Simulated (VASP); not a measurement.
# Sn2Pt (Fm-3m) in VASP: a series of runs, part 2 of 2

VASP 6.6.1. Earlier steps stand in the parts before.

### 3 Single point, PBEsol

The input, INCAR:

```
ALGO = Normal
EDIFF = 1E-6
ENCUT = 500
GGA = PS
GGA_COMPAT = False
ISIF = 2
ISMEAR = 1
LASPH = True
LCHARG = False
LREAL = False
LWAVE = False
NBANDS = 26
NELM = 120
PREC = Accurate
SIGMA = 0.1
```

The input, KPOINTS:

```
k-points
0
Gamma
  7 7 7
```

The input, POSCAR:

```
Sn2Pt
1.0
    4.5431610000      0.0000000000      0.0000000000
    2.2715805000      3.9344928395      0.0000000000
    2.2715805000      1.3114976132      3.7094754231
Sn Pt
2 1
Direct
    0.2500000000      0.2500000000      0.2500000000
    0.7500000000      0.7500000000      0.7500000000
    0.0000000000      0.0000000000      0.0000000000
```

Potentials or basis: VASP PAW PBE potentials, release 64 (Sn_d, Pt).

Started as:

```bash
cat potpaw_PBE.64/Sn_d/POTCAR potpaw_PBE.64/Pt/POTCAR > POTCAR
mpirun -np 1 vasp_std > vasp.out
```

OUTCAR:

```text
EDIFF = 1E-6
   ENCUT = 500
   GGA = PS
   ISIF = 2
   ISMEAR = 1
   LASPH = True
   LREAL = False
   NELM = 120
   PREC = Accurate

 ion  position               nearest neighbor table
   1  0.250  0.250  0.250-   3 2.78   3 2.78   3 2.78   3 2.78   2 3.21   2 3.21   2 3.21   2 3.21
                             2 3.21   2 3.21
   2  0.750  0.750  0.750-   3 2.78   3 2.78   3 2.78   3 2.78   1 3.21   1 3.21   1 3.21   1 3.21
                             1 3.21   1 3.21
   3  0.000  0.000  0.000-   2 2.78   1 2.78   2 2.78   1 2.78   2 2.78   2 2.78   1 2.78   1 2.78

  LATTYP: Found a face centered cubic cell.
 ALAT       =     6.4249999023

  Lattice vectors:

 A1 = (   4.5431610000,   0.0000000000,   0.0000000000)
 A2 = (   2.2715805000,   3.9344928395,   0.0000000000)
 A3 = (   2.2715805000,   1.3114976132,   3.7094754231)

Analysis of symmetry for initial positions (statically):
=====================================================================
 Subroutine PRICEL returns:
 Original cell was already a primitive cell.

 Routine SETGRP: Setting up the symmetry group for a
 face centered cubic supercell.

 Subroutine GETGRP returns: Found 48 space group operations
 (whereof 48 operations were pure point group operations)
 out of a pool of 48 trial point group operations.

The static configuration has the point symmetry O_h .

Analysis of symmetry for dynamics (positions and initial velocities):
=====================================================================
 Subroutine PRICEL returns:
 Original cell was already a primitive cell.

 Routine SETGRP: Setting up the symmetry group for a
 face centered cubic supercell.

 Subroutine GETGRP returns: Found 48 space group operations
 (whereof 48 operations were pure point group operations)
 out of a pool of 48 trial point group operations.

The dynamic configuration has the point symmetry O_h .

 Subroutine INISYM returns: Found 48 space group operations
 (whereof 48 operations are pure point group operations),
 and found     1 'primitive' translations

----------------------------------------------------------------------------------------

                                     Primitive cell

  volume of cell :      66.3070

  direct lattice vectors                    reciprocal lattice vectors
     4.543161000  0.000000000  0.000000000     0.220111064 -0.127081182 -0.089859965
     2.271580500  3.934492839  0.000000000     0.000000000  0.254162364 -0.089859965
     2.271580500  1.311497613  3.709475423     0.000000000  0.000000000  0.269579896

  length of vectors
     4.543161000  4.543161000  4.543161000     0.269579896  0.269579896  0.269579896

  position of ions in fractional coordinates (direct lattice)
     0.250000000  0.250000000  0.250000000
     0.750000000  0.750000000  0.750000000
     0.000000000  0.000000000  0.000000000

  ion indices of the primitive-cell ions
   primitive index   ion index
                 1           1
                 2           2
                 3           3

----------------------------------------------------------------------------------------

 KPOINTS: k-points

Automatic generation of k-mesh.
 Grid dimensions read from file:
 generate k-points for:    7    7    7

 Generating k-lattice:

  Cartesian coordinates                     Fractional coordinates (reciprocal lattice)
     0.031444438 -0.018154455 -0.012837138     0.142857143  0.000000000  0.000000000
     0.000000000  0.036308909 -0.012837138     0.000000000  0.142857143 -0.000000000
     0.000000000  0.000000000  0.038511414     0.000000000  0.000000000  0.142857143

  Length of vectors
     0.038511414  0.038511414  0.038511414

  Shift w.r.t. Gamma in fractional coordinates (k-lattice)
     0.000000000  0.000000000  0.000000000

 Subroutine IBZKPT returns following result:
 ===========================================

 Found     20 irreducible k-points:

 Following reciprocal coordinates:
            Coordinates               Weight
  0.000000  0.000000  0.000000      1.000000
  0.142857 -0.000000 -0.000000      8.000000
  0.285714 -0.000000  0.000000      8.000000
  0.428571 -0.000000  0.000000      8.000000
  0.142857  0.142857 -0.000000      6.000000
  0.285714  0.142857 -0.000000     24.000000
[... 12 lines left out ...]
 -0.428571  0.428571  0.142857     24.000000
 -0.285714  0.428571  0.142857     24.000000
   k-points           NKPTS =     20   k-points in BZ     NKDIM =     20   number of bands    NBANDS=     26
   number of dos      NEDOS =    301   number of ions     NIONS =      3
   total plane-waves  NPLWV =  46656
   dimension x,y,z NGX =    36 NGY =   36 NGZ =   36
   dimension x,y,z NGXF=    72 NGYF=   72 NGZF=   72
   ions per type =               2   1
   NGX,Y,Z   is equivalent  to a cutoff of  13.17, 13.17, 13.17 a.u.
   NGXF,Y,Z  is equivalent  to a cutoff of  26.35, 26.35, 26.35 a.u.
 SYSTEM =  unknown system
   PREC   = accura    normal or accurate (medium, high low for compatibility)
   ISTART =      0    job   : 0-new  1-cont  2-samecut
   ICHARG =      2    charge: 1-file 2-atom 10-const
   ISPIN  =      1    spin polarized calculation?
   LNONCOLLINEAR =      F non collinear calculations
   LSORBIT =      F    spin-orbit coupling
   LASPH  =      T    aspherical Exc in radial PAW
   ENCUT  =  500.0 eV  36.75 Ry    6.06 a.u.   8.28  8.28  8.28*2*pi/ulx,y,z
   NELM   =    120;   NELMIN=  2; NELMDL= -5     # of ELM steps
   EDIFF  = 0.1E-05   stopping-criterion for ELM
   LREAL  =      F    real-space projection
   EDIFFG = 0.1E-04   stopping-criterion for IOM
   NSW    =      0    number of steps for IOM
   IBRION =     -1    ionic relax: 0-MD 1-quasi-New 2-CG
   NFREE  =      0    steps in history (QN), initial steepest desc. (CG)
   ISIF   =      2    stress and relaxation
   ISYM   =      2    0-nonsym 1-usesym 2-fastsym
   POTIM  = 0.5000    time-step for ionic-motion
   TEBEG  =    0.0;   TEEND  =   0.0 temperature during run
   PSTRESS=    0.0 pullay stress
   NELECT =      38.0000    total number of electrons
   NUPDOWN=      -1.0000    fix difference up-down
   EMIN   =  10.00;   EMAX   =-10.00  energy-range for DOS
   EFERMI =   0.00;   METHOD = LEGACY
   ISMEAR =     1;   SIGMA  =   0.10  broadening in eV -4-tet -1-fermi 0-gaus
   EFERMI_NEDOS =   21; number of points for ismear=-14 and -15
   IALGO  =     38    algorithm
   IMIX   =      4    mixing-type and parameters
     AMIX     =   0.40;   BMIX     =  1.00
     AMIX_MAG =   1.60;   BMIX_MAG =  1.00
  volume/ion in A,a.u.               =      22.10       149.15
  Fermi-wavevector in a.u.,A,eV,Ry     =   1.359825  2.569696 25.158846  1.849123
  Thomas-Fermi vector in A             =   2.486539
   LORBIT       =      0    0 simple, 1 ext, 2 COOP (PROOUT), +10 PAW based schemes
   GGA     = PS    functional components
   LHFCALC =     F    Hartree Fock is set to
   AEXX    =    0.0000 exact exchange contribution
   IVDW    =     0    specifies the selected vdW correction
   LEPSILON=     F    determine dielectric tensor
   LRPA    =     F    only Hartree local field effects (RPA)
 non-spin polarized calculation
 Methfessel and Paxton  Order N= 1 SIGMA  =   0.10
  energy-cutoff  :      500.00
  volume of cell :       66.31
 maximum number of plane-waves:      1705
 NGX is ok and might be reduce to    36
   NGX = 17   NGY = 17   NGZ = 17

 number of electron      38.0000013 magnetization

 Free energy of the ion-electron system (eV)
  ---------------------------------------------------
  ext. energy  EPLUGINS =         0.00000000
  ---------------------------------------------------
  free energy    TOTEN  =       -16.86133773 eV

  energy without entropy =      -16.86175191  energy(sigma->0) =      -16.86147579

 E-fermi :   9.5229     XC(G=0): -11.2651

 val. band max:        9.4451579569   @ k =  -0.2857   0.1429  -0.0000
 cond. band min:       9.5499382689   @ k =   0.1429  -0.0000  -0.0000
 fundamental gap:      0.1047803120
 Fermi energy:         9.5229461286

 k-point     1 :       0.0000    0.0000    0.0000
  band No.  band energies     occupation
      1     -12.3809      2.00000
      2     -12.3809      2.00000
      3     -12.2782      2.00000
      4     -12.2782      2.00000
      5     -12.2782      2.00000
      6     -12.1313      2.00000
[... 18 lines left out ...]
     25      13.4334      0.00000
     26      13.4334      0.00000
[... 528 lines left out ...]
      4     -12.2372      2.00000
      5     -12.2024      2.00000
      6     -12.1956      2.00000
[... 18 lines left out ...]
     25      17.1506      0.00000
     26      19.0729      0.00000

------------------------ aborting loop because EDIFF is reached ----------------------------------------

  FORCE on cell =-STRESS in cart. coord.  units (eV):
  Direction    XX          YY          ZZ          XY          YZ          ZX
  --------------------------------------------------------------------------------------
  -------------------------------------------------------------------------------------
  Total        0.6520083      0.6520083      0.6520083      0.0000000      0.0000000     -0.0000000
  in kB       15.7544899     15.7544899     15.7544899      0.0000000      0.0000000     -0.0000000
  external PRESSURE =      15.7544899 kB  Pullay stress =       0.0000000 kB

 VOLUME and BASIS-vectors are now :
 -----------------------------------------------------------------------------
  energy-cutoff  :      500.00
  volume of cell :       66.31
      direct lattice vectors                 reciprocal lattice vectors
     4.543161000  0.000000000  0.000000000     0.220111064 -0.127081182 -0.089859965
     2.271580500  3.934492839  0.000000000     0.000000000  0.254162364 -0.089859965
     2.271580500  1.311497613  3.709475423     0.000000000  0.000000000  0.269579896

 POSITION                                       TOTAL-FORCE (eV/Angst)
 -----------------------------------------------------------------------------------
      2.27158      1.31150      0.92737         0.000000     -0.000000      0.000000
      6.81474      3.93449      2.78211        -0.000000      0.000000     -0.000000
      0.00000      0.00000      0.00000         0.000000      0.000000     -0.000000
 -----------------------------------------------------------------------------------
    total drift:                                0.000000      0.000000      0.000000

  FREE ENERGIE OF THE ION-ELECTRON SYSTEM (eV)
  ---------------------------------------------------
  free  energy   TOTEN  =       -16.8613377258 eV

  energy  without entropy=      -16.8617519084  energy(sigma->0) =      -16.86147579
```

OSZICAR:

```text
N       E                     dE             d eps       ncg     rms          rms(c)
DAV:   1     0.330351935390E+03    0.33035E+03   -0.18551E+04  1082   0.217E+03
DAV:   2     0.195982354544E+02   -0.31075E+03   -0.30158E+03  1064   0.499E+02
DAV:   3    -0.161680039727E+02   -0.35766E+02   -0.35120E+02  1214   0.152E+02
DAV:   4    -0.173173155733E+02   -0.11493E+01   -0.11466E+01  1174   0.291E+01
DAV:   5    -0.173546320537E+02   -0.37316E-01   -0.37312E-01  1422   0.518E+00    0.837E+00
DAV:   6    -0.169945839438E+02    0.36005E+00   -0.15463E+00  1094   0.821E+00    0.372E+00
DAV:   7    -0.168938619660E+02    0.10072E+00   -0.20077E-01  1330   0.434E+00    0.238E+00
DAV:   8    -0.168619394332E+02    0.31923E-01   -0.64212E-02  1278   0.205E+00    0.253E-01
DAV:   9    -0.168611802296E+02    0.75920E-03   -0.70296E-03  1358   0.939E-01    0.158E-01
DAV:  10    -0.168612997738E+02   -0.11954E-03   -0.10019E-03  1094   0.277E-01    0.387E-02
DAV:  11    -0.168613328302E+02   -0.33056E-04   -0.58360E-05  1132   0.694E-02    0.922E-03
DAV:  12    -0.168613375976E+02   -0.47674E-05   -0.11505E-05  1108   0.310E-02    0.706E-03
DAV:  13    -0.168613377258E+02   -0.12820E-06   -0.15350E-06   970   0.708E-03
   1 F= -.16861338E+02 E0= -.16861476E+02  d E =0.414183E-03
```

It took 68 s on 1 thread of Intel Xeon 8259CL, shared host; peak memory 0.21 GiB.

What came out:

```
Free energy            : -16.8613 eV
Pressure               : 1.6 GPa
Band gap on the k mesh : zero (band 19 reaches 11.87 eV, above the bottom of band 20 at 8.43 eV)
```

Caveat: the PAW data sets were made with another functional, which shifts forces and pressure a little; spin-orbit coupling is left out, which moves the levels of the heavy elements.
